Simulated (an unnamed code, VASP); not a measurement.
# GaSb: VASP beside the unnamed code, part 2 of 2

Aim: how closely do two programs agree when they are given the same cell, functional and k mesh? The cell is taken from a series of runs on this material, whose earlier steps may have relaxed, scaled, displaced or heated it; both programs get it as it stands.

VASP 6.6.1 and the unnamed code.

So far. Step 2 (VASP: single point, r2SCAN): The run ends at a pressure of 0.38 GPa.

### 5. The unnamed code: single point, r2SCAN, spin-orbit coupling

Level of this step: the unnamed code beside VASP: Kohn-Sham DFT, plane waves, r2SCAN, spin-orbit coupling (unnamed code).

With cell and atoms fixed, the geometry can't cause a difference; cores, projectors, grids and the points listed under the comparison can.

The cell is taken from a series of runs on this material, whose earlier steps may have relaxed, scaled, displaced or heated it; both programs get it as it stands.

The input, input.yaml:

```yaml
crystal:
  lattice:
    - [0.0, 3.059, 3.059]
    - [3.059, 0.0, 3.059]
    - [3.059, 3.059, 0.0]
  atoms:
    - { symbol: Ga, position: [0.0, 0.0, 0.0] }
    - { symbol: Sb, position: [0.25, 0.25, 0.25] }
kpoints:
  mp_grid: { grid: [6, 6, 6] }
  band_path:
    path:
      - [0.0, 0.0, 0.0]
      - [-0.5, -0.5, 0.0]
      - [-0.375, -0.375, 0.25]
      - [-0.375, 0.0, 0.375]
      - [0.0, 0.0, 0.5]
      - [-0.5, -0.25, 0.25]
    npoints: 1
hamiltonian:
  xc: r2scan
  pseudopotentials: { kind: paw_fr, paw: { folder: soft_1 } }
scf:
  occupations: { method: fermi_dirac, width: 0.02 }
  n_extra_bands: 8
magnetization:
  noncollinear: true
  spin_orbit: true
output:
  eigenvalues: true
```

Started as:

```sh
$ dft run input.yaml --threads 3 --pin off --max-ram 92160MiB --backend cuda --events-out ev --progress --plain --runs-dir out --devices 1 --max-vram 13GiB
```

Numbers of over 12 decimals in the logs are rounded to 6 here.

What it wrote:

```text
[...]
GPUs: using 1 of 1 available (devices: 1).
[...]
non-collinear run that drives no moment, with spin-orbit: no starting moment large enough to seed its density (crystal.atoms[].spin), no starting occupations that ask for one, no magnetisation constraint and no magnetic field, so the semilocal B_xc is pinned to zero
[...]
GPU FFT provider: cuFFT
[...]
k-point 0: bands = [... 24 lower, 7.8592, 7.8592, 7.8592, 7.8592, 8.1160, 8.1160, 10.4917, 10.4917, ... 4 higher]
  k-point 1: bands = [... 24 lower, 6.9931, 6.9931, 7.4207, 7.4211, 8.9610, 8.9610, 11.1160, 11.1160, ... 4 higher]
  k-point 2: bands = [... 24 lower, 6.4299, 6.4299, 6.8369, 6.8371, 8.5336, 8.5336, 11.6099, 11.6099, ... 4 higher]
  k-point 15: bands = [... 24 lower, 4.1395, 4.4284, 4.5374, 4.5505, 10.3634, 10.5736, 10.7547, 10.7766, ... 4 higher]
[key lines of the parts left out:]
SCF converged after 7 iterations
Magnetization: |M| = 0.0000 μB,  M = (+0.0000, +0.0000, +0.0000) μB
Free energy (F): -10276.632947 eV
Fermi energy:    7.994527 eV
```

Elapsed: 8.1 s, on 1 × NVIDIA H100 80GB HBM3 (shared by up to 6 runs) with 3 threads of AMD EPYC 7R13 (Zen 3), shared host; peak memory 1 GiB.

### 6. VASP: single point, r2SCAN, spin-orbit coupling

The same cell, functional, mesh and smearing now go to VASP, with its own data sets.

The input, INCAR:

```
SYSTEM = GaSb
PREC = Accurate
ENCUT = 440
EDIFF = 1E-06
NELM = 200
ISMEAR = -1
SIGMA = 0.02
LREAL = .FALSE.
ALGO = Normal
METAGGA = R2SCAN
LASPH = .TRUE.
LNONCOLLINEAR = .TRUE.
MAGMOM = 0 0 0 0 0 0
NBANDS = 30
GGA_COMPAT = .FALSE.
LSORBIT = .TRUE.
LORBIT = 11
LWAVE = .FALSE.
LCHARG = .FALSE.
ISIF = 2
EFERMI = MIDGAP
LMIXTAU = .TRUE.
KPAR = 2
```

The input, POSCAR:

```
GaSb
1.0
    0.0000000000      3.0590000000      3.0590000000
    3.0590000000      0.0000000000      3.0590000000
    3.0590000000      3.0590000000      0.0000000000
Ga Sb
1 1
Direct
    0.0000000000      0.0000000000      0.0000000000
    0.2500000000      0.2500000000      0.2500000000
```

The input, KPOINTS:

```
Automatic mesh
0
Gamma
6 6 6
0 0 0
```

The projector-augmented-wave data sets are Ga_d and Sb (PBE family, release 64).

Started as:

```sh
$ mpirun -np 2 vasp_ncl
```

What it wrote:

```text
[banner, memory and clock lines left out]
running    2 mpi-ranks, on    1 nodes
[...]
[... a notice as in an earlier step ...]

 LDA part: xc-table for (None), standard interpolation
 POSCAR, INCAR and KPOINTS ok, starting setup
[...]
entering main loop
       N       E                     dE             d eps       ncg     rms          rms(c)
DAV:   1     0.867809641750E+02    0.86781E+02   -0.76514E+03  1392   0.143E+03
DAV:   2    -0.249965687415E+02   -0.11178E+03   -0.10693E+03  1416   0.375E+02
DAV:   3    -0.390342072162E+02   -0.14038E+02   -0.13874E+02  1588   0.105E+02
DAV:   4    -0.394618261614E+02   -0.42762E+00   -0.42681E+00  1538   0.204E+01
[...]
DAV:  16    -0.376401050089E+02    0.27478E-05   -0.40239E-05  1410   0.516E-02    0.113E-02
DAV:  17    -0.376401097339E+02   -0.47250E-05   -0.83246E-06  1492   0.287E-02    0.715E-03
DAV:  18    -0.376401096811E+02    0.52822E-07   -0.21953E-07  1094   0.426E-03
   1 F= -.37640110E+02 E0= -.37640104E+02  d E =-.111921E-04  mag=     0.0000    -0.0000    -0.0000
```

Hardware: 2 MPI ranks of Intel Xeon 6975P-C (Granite Rapids), shared host.

From OUTCAR (step 6):

```text
  Total        0.1555896      0.1555896      0.1555896     -0.0000000      0.0000000     -0.0000000
  in kB        4.3543425      4.3543425      4.3543425     -0.0000000      0.0000000     -0.0000000
  external PRESSURE =       4.3543425 kB  Pullay stress =       0.0000000 kB

 POSITION                                       TOTAL-FORCE (eV/Angst)
 -----------------------------------------------------------------------------------
      0.00000      0.00000      0.00000         0.000000      0.000000      0.000000
      1.52950      1.52950      1.52950        -0.000000     -0.000000     -0.000000
 -----------------------------------------------------------------------------------
    total drift:                               -0.000002     -0.000002     -0.000003

  FREE ENERGIE OF THE ION-ELECTRON SYSTEM (eV)
  ---------------------------------------------------
  free  energy   TOTEN  =       -37.6401096811 eV

  energy  without entropy=      -37.6400984889  energy(sigma->0) =      -37.64010408

 magnetization (x)
# of ion       s       p       d       tot
------------------------------------------
    1        0.000  -0.000   0.000   0.000
    2        0.000   0.000   0.000   0.000
--------------------------------------------------
tot          0.000  -0.000   0.000   0.000

 magnetization (y)
# of ion       s       p       d       tot
------------------------------------------
    1        0.000  -0.000  -0.000   0.000
    2        0.000   0.000  -0.000  -0.000
--------------------------------------------------
tot          0.000  -0.000  -0.000   0.000

 magnetization (z)
# of ion       s       p       d       tot
------------------------------------------
    1        0.000  -0.000   0.000  -0.000
    2       -0.000   0.000   0.000   0.000
--------------------------------------------------
tot         -0.000  -0.000   0.000  -0.000

[... 1 part as in an earlier step ...]

[... 2 further parts left out ...]
[key lines of the parts left out:]
E-fermi :   5.0352
```

The run ends at a pressure of 0.44 GPa.

### 7. Differences

What differs besides the data sets and the points named for the pairs above, as far as they apply: spin-orbit coupling enters by fully relativistic files in the unnamed code and inside the spheres in VASP; the data sets hold 28 valence electrons in the unnamed code (on its PAW fully relativistic soft_1 files) and 18 in VASP. Total energies have different zeros and are not compared.

Both answers:

```
              quantity  unnamed  VASP  difference
gap on the k mesh (eV)   0.257  0.230      +0.027
```

A gap on the mesh is an upper bound, since the band edges may lie between its points.

### 8. Summary of results

| Item | Value |
| --- | --- |
| difference in gap on the k mesh (single point, r2SCAN) | 0.022 eV |
| difference in gap on the k mesh (single point, r2SCAN, spin-orbit coupling) | 0.027 eV |

The difference in gap on the k mesh is 0.027 eV (single point, r2SCAN, spin-orbit coupling), within the 0.08 eV picked in this series as the mark of a large difference. The data sets hold unlike numbers of valence electrons (28 in the unnamed code and 18 in VASP), so part of the differences may come from the potentials. How closely two codes agree says nothing of how well the functional describes the real material.

[Lines on the potential files, build, host, timing and source positions are cut from VASP's logs without a mark.]

[Logs are printed without paths, hosts, clocks, repeated set-up lines and the standing remarks that a program may print on its own settings, such as how far it seeks lower states.]

[Hosts, paths, dates, database ids (printed as entryN), source tags and the programs' standing remarks are cut or masked in the printed files.]

[VASP runs that did not converge can be left out without a line of their own.]
